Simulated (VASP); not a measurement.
# Ca8ClF15 (a cell with a defect) (Fluorite) in VASP: further runs

Runs on Ca8ClF15 (a cell with a defect) (Fluorite). Level: PBE. Tasks: single point.

Program: VASP 6.6.1. These are calculated values, not measurements. Logs are shortened: lines on timing, memory, paths and dates and some standing lists are left out, and cuts for length are marked.

### 1 The crystal as given

The cell holds a defect, 24 atoms: a = 7.724 Å, b = 7.724 Å, c = 7.724 Å, α = 60.00°, β = 60.00°, γ = 60.00°.

### 2 Single point, PBE

Contents of INCAR:

```
SYSTEM = Ca8ClF15
  PREC = Accurate
  ENCUT = 520
  EDIFF = 1E-6
  ISMEAR = -1
  SIGMA = 0.01
  LREAL = Auto
  LASPH = .TRUE.
  NELM = 100
  ALGO = Fast
  ISIF = 2
  LWAVE = .FALSE.
  LCHARG = .FALSE.
  GGA = PE
  NBANDS = 114
```

Contents of KPOINTS:

```
regular mesh
0
G
  3 3 3
  0 0 0
```

Contents of POSCAR:

```
Ca8ClF15
1.0
    0.0000000000      5.4620000000      5.4620000000
    5.4620000000      0.0000000000      5.4620000000
    5.4620000000      5.4620000000      0.0000000000
Ca Cl F
8 1 15
Direct
   -0.0074448358     -0.0074448358     -0.0074448358
   -0.0074448358     -0.0074448358      0.5223345073
   -0.0074448358      0.5223345073     -0.0074448358
   -0.0025808359      0.5008602786      0.5008602786
    0.5223345073     -0.0074448358     -0.0074448358
    0.5008602786     -0.0025808359      0.5008602786
    0.5008602786      0.5008602786     -0.0025808359
    0.5008602786      0.5008602786      0.5008602786
    0.1250000000      0.1250000000      0.1250000000
    0.1223828885      0.1223828885      0.6276171115
    0.1223828885      0.6276171115      0.1223828885
    0.1223828885      0.6276171115      0.6276171115
    0.6276171115      0.1223828885      0.1223828885
    0.6276171115      0.1223828885      0.6276171115
    0.6276171115      0.6276171115      0.1223828885
    0.6250000000      0.6250000000      0.6250000000
    0.3750000000      0.3750000000      0.3750000000
    0.3819114651      0.3819114651      0.8680885349
    0.3819114651      0.8680885349      0.3819114651
    0.3819114651      0.8680885349      0.8680885349
    0.8680885349      0.3819114651      0.3819114651
    0.8680885349      0.3819114651      0.8680885349
    0.8680885349      0.8680885349      0.3819114651
    0.8750000000      0.8750000000      0.8750000000
```

Potentials or basis: VASP PAW PBE potentials, release 64 (Ca_sv, Cl, F).

On the command line:

```bash
$ cat potpaw_PBE.64/Ca_sv/POTCAR potpaw_PBE.64/Cl/POTCAR potpaw_PBE.64/F/POTCAR > POTCAR
$ mpirun -np 1 vasp_std > vasp.out
```

OUTCAR:

```text
SYSTEM = Ca8ClF15
   PREC = Accurate
   ENCUT = 520
   EDIFF = 1E-6
   ISMEAR = -1
   LREAL = Auto
   LASPH = .TRUE.
   NELM = 100
   ISIF = 2
   GGA = PE

 ion  position               nearest neighbor table
   1  0.993  0.993  0.993-  24 2.22  11 2.30  13 2.30  10 2.30  22 2.46  23 2.46  20 2.46   9 2.51

   2  0.993  0.993  0.522-  24 2.22  14 2.30  12 2.30  10 2.30  23 2.46  19 2.46  21 2.46   9 2.51

   3  0.993  0.522  0.993-  24 2.22  15 2.30  12 2.30  11 2.30  22 2.46  18 2.46  21 2.46   9 2.51

   4  0.997  0.501  0.501-  21 2.32  22 2.32  23 2.32  16 2.35  17 2.38  11 2.39  10 2.39  12 2.39

   5  0.522  0.993  0.993-  24 2.22  15 2.30  14 2.30  13 2.30  20 2.46  18 2.46  19 2.46   9 2.51

   6  0.501  0.997  0.501-  19 2.32  20 2.32  23 2.32  16 2.35  17 2.38  13 2.39  10 2.39  14 2.39

   7  0.501  0.501  0.997-  18 2.32  20 2.32  22 2.32  16 2.35  17 2.38  13 2.39  11 2.39  15 2.39

   8  0.501  0.501  0.501-  18 2.32  19 2.32  21 2.32  16 2.35  17 2.38  15 2.39  12 2.39  14 2.39

   9  0.125  0.125  0.125-   2 2.51   3 2.51   5 2.51   1 2.51
  10  0.122  0.122  0.628-   1 2.30   2 2.30   4 2.39   6 2.39
  11  0.122  0.628  0.122-   1 2.30   3 2.30   4 2.39   7 2.39
  12  0.122  0.628  0.628-   2 2.30   3 2.30   8 2.39   4 2.39
  13  0.628  0.122  0.122-   1 2.30   5 2.30   6 2.39   7 2.39
  14  0.628  0.122  0.628-   2 2.30   5 2.30   8 2.39   6 2.39
[... 8 lines left out ...]
  23  0.868  0.868  0.382-   4 2.32   6 2.32   2 2.46   1 2.46
  24  0.875  0.875  0.875-   1 2.22   2 2.22   3 2.22   5 2.22

  LATTYP: Found a face centered cubic cell.
 ALAT       =    10.9240000000

  Lattice vectors:

 A1 = (   0.0000000000,   5.4620000000,   5.4620000000)
 A2 = (   5.4620000000,   0.0000000000,   5.4620000000)
 A3 = (   5.4620000000,   5.4620000000,   0.0000000000)

Analysis of symmetry for initial positions (statically):
=====================================================================
 Subroutine PRICEL returns:
 Original cell was already a primitive cell.

 Routine SETGRP: Setting up the symmetry group for a
 face centered cubic supercell.

 Subroutine GETGRP returns: Found 24 space group operations
 (whereof  6 operations were pure point group operations)
 out of a pool of 48 trial point group operations.

The static configuration has the point symmetry C_3v.
 The point group associated with its full space group is T_d .

Analysis of symmetry for dynamics (positions and initial velocities):
=====================================================================
 Subroutine PRICEL returns:
 Original cell was already a primitive cell.

 Routine SETGRP: Setting up the symmetry group for a
 face centered cubic supercell.

 Subroutine GETGRP returns: Found 24 space group operations
 (whereof  6 operations were pure point group operations)
 out of a pool of 48 trial point group operations.

The dynamic configuration has the point symmetry C_3v.
 The point group associated with its full space group is T_d .

 Subroutine INISYM returns: Found 24 space group operations
 (whereof  6 operations are pure point group operations),
 and found     1 'primitive' translations

----------------------------------------------------------------------------------------

                                     Primitive cell

  volume of cell :     325.9005

  direct lattice vectors                    reciprocal lattice vectors
     0.000000000  5.462000000  5.462000000    -0.091541560  0.091541560  0.091541560
     5.462000000  0.000000000  5.462000000     0.091541560 -0.091541560  0.091541560
     5.462000000  5.462000000  0.000000000     0.091541560  0.091541560 -0.091541560

  length of vectors
     7.724434478  7.724434478  7.724434478     0.158554633  0.158554633  0.158554633

  position of ions in fractional coordinates (direct lattice)
     0.992555164  0.992555164  0.992555164
     0.992555164  0.992555164  0.522334507
     0.992555164  0.522334507  0.992555164
     0.997419164  0.500860279  0.500860279
     0.522334507  0.992555164  0.992555164
     0.500860279  0.997419164  0.500860279
[... 16 lines left out ...]
     0.868088535  0.868088535  0.381911465
     0.875000000  0.875000000  0.875000000

  ion indices of the primitive-cell ions
   primitive index   ion index
                 1           1
                 2           2
                 3           3
                 4           4
                 5           5
                 6           6
[... 16 lines left out ...]
                23          23
                24          24

----------------------------------------------------------------------------------------

 KPOINTS: regular mesh

Automatic generation of k-mesh.
 Grid dimensions read from file:
 generate k-points for:    3    3    3

 Generating k-lattice:

  Cartesian coordinates                     Fractional coordinates (reciprocal lattice)
    -0.030513853  0.030513853  0.030513853     0.333333333  0.000000000  0.000000000
     0.030513853 -0.030513853  0.030513853     0.000000000  0.333333333  0.000000000
     0.030513853  0.030513853 -0.030513853     0.000000000  0.000000000  0.333333333

  Length of vectors
     0.052851544  0.052851544  0.052851544

  Shift w.r.t. Gamma in fractional coordinates (k-lattice)
     0.000000000  0.000000000  0.000000000

 Subroutine IBZKPT returns following result:
 ===========================================

 Found      4 irreducible k-points:

 Following reciprocal coordinates:
            Coordinates               Weight
  0.000000  0.000000  0.000000      1.000000
  0.333333  0.000000  0.000000      8.000000
  0.333333  0.333333  0.000000      6.000000
 -0.333333  0.333333  0.000000     12.000000
   k-points           NKPTS =      4   k-points in BZ     NKDIM =      4   number of bands    NBANDS=    114
   number of dos      NEDOS =    301   number of ions     NIONS =     24
   total plane-waves  NPLWV = 216000
   dimension x,y,z NGX =    60 NGY =   60 NGZ =   60
   dimension x,y,z NGXF=   120 NGYF=  120 NGZF=  120
   ions per type =               8   1  15
   NGX,Y,Z   is equivalent  to a cutoff of  12.91, 12.91, 12.91 a.u.
   NGXF,Y,Z  is equivalent  to a cutoff of  25.83, 25.83, 25.83 a.u.
 SYSTEM =  Ca8ClF15
   PREC   = accura    normal or accurate (medium, high low for compatibility)
   ISTART =      0    job   : 0-new  1-cont  2-samecut
   ICHARG =      2    charge: 1-file 2-atom 10-const
   ISPIN  =      1    spin polarized calculation?
   LNONCOLLINEAR =      F non collinear calculations
   LSORBIT =      F    spin-orbit coupling
   LASPH  =      T    aspherical Exc in radial PAW
   ENCUT  =  520.0 eV  38.22 Ry    6.18 a.u.  14.36 14.36 14.36*2*pi/ulx,y,z
   NELM   =    100;   NELMIN=  2; NELMDL= -5     # of ELM steps
   EDIFF  = 0.1E-05   stopping-criterion for ELM
   LREAL  =      T    real-space projection
   EDIFFG = 0.1E-04   stopping-criterion for IOM
   NSW    =      0    number of steps for IOM
[... 5 lines left out ...]
   TEBEG  =    0.0;   TEEND  =   0.0 temperature during run
   PSTRESS=    0.0 pullay stress
   NELECT =     192.0000    total number of electrons
   NUPDOWN=      -1.0000    fix difference up-down
   EMIN   =  10.00;   EMAX   =-10.00  energy-range for DOS
   EFERMI =   0.00;   METHOD = LEGACY
   ISMEAR =    -1;   SIGMA  =   0.01  broadening in eV -4-tet -1-fermi 0-gaus
   EFERMI_NEDOS =   21; number of points for ismear=-14 and -15
   IALGO  =     68    algorithm
   IMIX   =      4    mixing-type and parameters
     AMIX     =   0.40;   BMIX     =  1.00
     AMIX_MAG =   1.60;   BMIX_MAG =  1.00
  volume/ion in A,a.u.               =      13.58        91.64
  Fermi-wavevector in a.u.,A,eV,Ry     =   1.372398  2.593457 25.626266  1.883477
  Thomas-Fermi vector in A             =   2.498009
   LORBIT       =      0    0 simple, 1 ext, 2 COOP (PROOUT), +10 PAW based schemes
   GGA     = PE    functional components
   LHFCALC =     F    Hartree Fock is set to
   AEXX    =    0.0000 exact exchange contribution
   IVDW    =     0    specifies the selected vdW correction
   LEPSILON=     F    determine dielectric tensor
   LRPA    =     F    only Hartree local field effects (RPA)
 non-spin polarized calculation
 RMM-DIIS sequential band-by-band and
  energy-cutoff  :      520.00
  volume of cell :      325.90
 maximum number of plane-waves:      8801
 NGX is ok and might be reduce to    60
   NGX = 29   NGY = 29   NGZ = 29

 number of electron     191.9999965 magnetization

 Free energy of the ion-electron system (eV)
  ---------------------------------------------------
  ext. energy  EPLUGINS =         0.00000000
  ---------------------------------------------------
  free energy    TOTEN  =      -134.54502715 eV

  energy without entropy =     -134.54502715  energy(sigma->0) =     -134.54502715

 E-fermi :   0.2657     XC(G=0):  -9.7721

 val. band max:       -0.0046061679   @ k =   0.0000   0.0000   0.0000
 cond. band min:       6.8311227340   @ k =   0.0000   0.0000   0.0000
 fundamental gap:      6.8357289019
 Fermi energy:         0.2657282483

 k-point     1 :       0.0000    0.0000    0.0000
  band No.  band energies     occupation
      1     -36.6551      2.00000
      2     -36.6219      2.00000
      3     -36.6219      2.00000
      4     -36.6219      2.00000
      5     -36.4535      2.00000
      6     -36.4317      2.00000
[... 100 lines left out ...]
    107       8.7706      0.00000
    108       8.8040      0.00000

 k-point     2 :       0.3333    0.0000    0.0000
  band No.  band energies     occupation
      1     -36.6515      2.00000
      2     -36.6251      2.00000
      3     -36.6218      2.00000
      4     -36.6218      2.00000
      5     -36.4503      2.00000
      6     -36.4354      2.00000
[... 100 lines left out ...]
    107       8.7114      0.00000
    108       8.7247      0.00000

 k-point     3 :       0.3333    0.3333    0.0000
  band No.  band energies     occupation
      1     -36.6501      2.00000
      2     -36.6260      2.00000
      3     -36.6219      2.00000
      4     -36.6219      2.00000
      5     -36.4487      2.00000
      6     -36.4375      2.00000
[... 100 lines left out ...]
    107       8.6812      0.00000
    108       8.7566      0.00000

 k-point     4 :      -0.3333    0.3333    0.0000
  band No.  band energies     occupation
      1     -36.6486      2.00000
      2     -36.6274      2.00000
      3     -36.6220      2.00000
      4     -36.6218      2.00000
      5     -36.4463      2.00000
      6     -36.4401      2.00000
[... 100 lines left out ...]
    107       8.7639      0.00000
    108       8.8792      0.00000
 [bands above 108 left out]

------------------------ aborting loop because EDIFF is reached ----------------------------------------

  FORCE on cell =-STRESS in cart. coord.  units (eV):
  Direction    XX          YY          ZZ          XY          YZ          ZX
  --------------------------------------------------------------------------------------
  -------------------------------------------------------------------------------------
  Total       15.1474127     15.1474127     15.1474127     -0.0000000      0.0000000      0.0000000
  in kB       74.4670171     74.4670171     74.4670171     -0.0000000      0.0000000      0.0000000
  external PRESSURE =      74.4670171 kB  Pullay stress =       0.0000000 kB

 VOLUME and BASIS-vectors are now :
 -----------------------------------------------------------------------------
  energy-cutoff  :      520.00
  volume of cell :      325.90
      direct lattice vectors                 reciprocal lattice vectors
     0.000000000  5.462000000  5.462000000    -0.091541560  0.091541560  0.091541560
     5.462000000  0.000000000  5.462000000     0.091541560 -0.091541560  0.091541560
     5.462000000  5.462000000  0.000000000     0.091541560  0.091541560 -0.091541560

 POSITION                                       TOTAL-FORCE (eV/Angst)
 -----------------------------------------------------------------------------------
     10.84267     10.84267     10.84267         0.016678      0.016678      0.016678
      8.27433      8.27433     10.84267        -0.016678     -0.016678      0.016678
      8.27433     10.84267      8.27433        -0.016678      0.016678     -0.016678
      5.47140      8.18360      8.18360        -0.010691      0.010691      0.010691
     10.84267      8.27433      8.27433         0.016678     -0.016678     -0.016678
      8.18360      5.47140      8.18360         0.010691     -0.010691      0.010691
[... 16 lines left out ...]
      6.82750      6.82750      9.48300         0.000000      0.000000      0.018106
      9.55850      9.55850      9.55850         0.000000      0.000000      0.000000
 -----------------------------------------------------------------------------------
    total drift:                                0.000001      0.000001      0.000001

  FREE ENERGIE OF THE ION-ELECTRON SYSTEM (eV)
  ---------------------------------------------------
  free  energy   TOTEN  =      -134.5450271520 eV

  energy  without entropy=     -134.5450271520  energy(sigma->0) =     -134.54502715
```

Wall time 9.6 min (1 thread of Intel Xeon Platinum 8375C at 2.90GHz (Ice Lake), shared host); peak memory 0.53 GiB.

Results:

```yaml
Free_energy: -134.5450 eV
Pressure: 7.4 GPa
Largest_force: 0.029 eV/Å
Band_gap_on_the_k_mesh: 6.84 eV, direct
```

Forces in eV/Å, atoms in the order of the input:
```
Ca   0.017  0.017  0.017
Ca  -0.017 -0.017  0.017
Ca  -0.017  0.017 -0.017
Ca  -0.011  0.011  0.011
Ca   0.017 -0.017 -0.017
Ca   0.011 -0.011  0.011
Ca   0.011  0.011 -0.011
Ca  -0.011 -0.011 -0.011
Cl   0.000  0.000  0.000
F    0.000  0.000  0.016
F    0.000  0.016  0.000
F   -0.016  0.000  0.000
F    0.016  0.000  0.000
F    0.000 -0.016  0.000
F    0.000  0.000 -0.016
F    0.000  0.000  0.000
F    0.000  0.000  0.000
F    0.000  0.000 -0.018
F    0.000 -0.018  0.000
F    0.018  0.000  0.000
F   -0.018  0.000  0.000
F    0.000  0.018  0.000
F    0.000  0.000  0.018
F    0.000  0.000  0.000
```

Levels at points of the mesh, in eV from the valence-band top:
| k point | band 92 | band 93 | band 94 | band 95 | band 96 | band 97 | band 98 | band 99 | band 100 | band 101 |
| --- | --- | --- | --- | --- | --- | --- | --- | --- | --- | --- |
| (0.00, 0.00, 0.00) | -0.72 | -0.72 | 0.00 | 0.00 | 0.00 | 6.84 | 7.38 | 7.38 | 7.38 | 8.20 |

### 3 Single point, PBE

Contents of INCAR:

```
SYSTEM = Ca7SbF16
PREC     = Accurate       ! precision mode
ENCUT    = 520            ! plane-wave cutoff, eV
EDIFF    = 1E-7           ! SCF threshold, eV
ISMEAR   = -1             ! smearing method
SIGMA    = 0.01           ! smearing width, eV
LREAL    = Auto         
LASPH    = .True.         ! aspherical terms in the spheres
NELM     = 80             ! most SCF steps
ALGO     = Fast           ! electronic algorithm
ISIF     = 2              ! what is computed and relaxed
LWAVE    = .False.        ! write WAVECAR
LCHARG   = .False.        ! write CHGCAR
GGA      = PE             ! functional
NELECT   = 186.0        
NBANDS   = 112            ! bands
```

Contents of KPOINTS:

```
regular mesh
0
Gamma
  3 3 3
  0 0 0
```

Contents of POSCAR:

```
Ca7SbF16
1.0
    0.0000000000      5.4620000000      5.4620000000
    5.4620000000      0.0000000000      5.4620000000
    5.4620000000      5.4620000000      0.0000000000
Sb Ca F
1 7 16
Direct
    0.0000000000      0.0000000000      0.0000000000
    0.0000000000      0.0000000000      0.5000000000
    0.0000000000      0.5000000000      0.0000000000
    0.0000000000      0.5000000000      0.5000000000
    0.5000000000      0.0000000000      0.0000000000
    0.5000000000      0.0000000000      0.5000000000
    0.5000000000      0.5000000000      0.0000000000
    0.5000000000      0.5000000000      0.5000000000
    0.1225697209      0.1225697209      0.1225697209
    0.1225697209      0.1225697209      0.6322908373
    0.1225697209      0.6322908373      0.1225697209
    0.1196427609      0.6267857464      0.6267857464
    0.6322908373      0.1225697209      0.1225697209
    0.6267857464      0.1196427609      0.6267857464
    0.6267857464      0.6267857464      0.1196427609
    0.6267857464      0.6267857464      0.6267857464
    0.3732142536      0.3732142536      0.3732142536
    0.3732142536      0.3732142536      0.8803572391
    0.3732142536      0.8803572391      0.3732142536
    0.3677091627      0.8774302791      0.8774302791
    0.8803572391      0.3732142536      0.3732142536
    0.8774302791      0.3677091627      0.8774302791
    0.8774302791      0.8774302791      0.3677091627
    0.8774302791      0.8774302791      0.8774302791
```

Potentials or basis: VASP PAW PBE potentials, release 64 (Sb, Ca_sv, F).

On the command line:

```bash
$ cat potpaw_PBE.64/Sb/POTCAR potpaw_PBE.64/Ca_sv/POTCAR potpaw_PBE.64/F/POTCAR > POTCAR
$ mpirun -np 1 vasp_std > vasp.out
```

Wall time 9.3 min (1 thread of AMD EPYC 9R45 (Zen 5), shared host); peak memory 0.51 GiB.

Results (log left out):

| Quantity | Value |
| --- | --- |
| Free energy | -138.0679 eV |
| Largest force | 0.085 eV/Å |
| Band gap on the k mesh | 5.32 eV, direct |

Forces in eV/Å, atoms in the order of the input:
```
Sb   0.000  0.000  0.000
Ca   0.000  0.000  0.000
Ca   0.000  0.000  0.000
Ca   0.000  0.000  0.000
Ca   0.000  0.000  0.000
Ca   0.000  0.000  0.000
Ca   0.000  0.000  0.000
Ca   0.000  0.000  0.000
F   -0.049 -0.049 -0.049
F    0.049  0.049 -0.049
F    0.049 -0.049  0.049
F   -0.013  0.013  0.013
F   -0.049  0.049  0.049
F    0.013 -0.013  0.013
F    0.013  0.013 -0.013
F   -0.013 -0.013 -0.013
F    0.013  0.013  0.013
F   -0.013 -0.013  0.013
F   -0.013  0.013 -0.013
F    0.049 -0.049 -0.049
F    0.013 -0.013 -0.013
F   -0.049  0.049 -0.049
F   -0.049 -0.049  0.049
F    0.049  0.049  0.049
```

Levels at points of the mesh, in eV from the valence-band top:
```csv
k point,band 90,band 91,band 92,band 93,band 94,band 95,band 96,band 97
"(0.00, 0.00, 0.00)",-1.48,-1.38,-1.38,-0.14,5.65,5.65,5.65,6.49
```

Caveat: the cell carries a net charge on a neutralising background, which shifts energy and pressure; the cell is charged against a uniform background, so pressure and absolute levels hang on convention; spin-orbit coupling is left out, which moves the levels of the heavy elements. A hybrid or GW would open this gap; PBE tends to underestimate it.
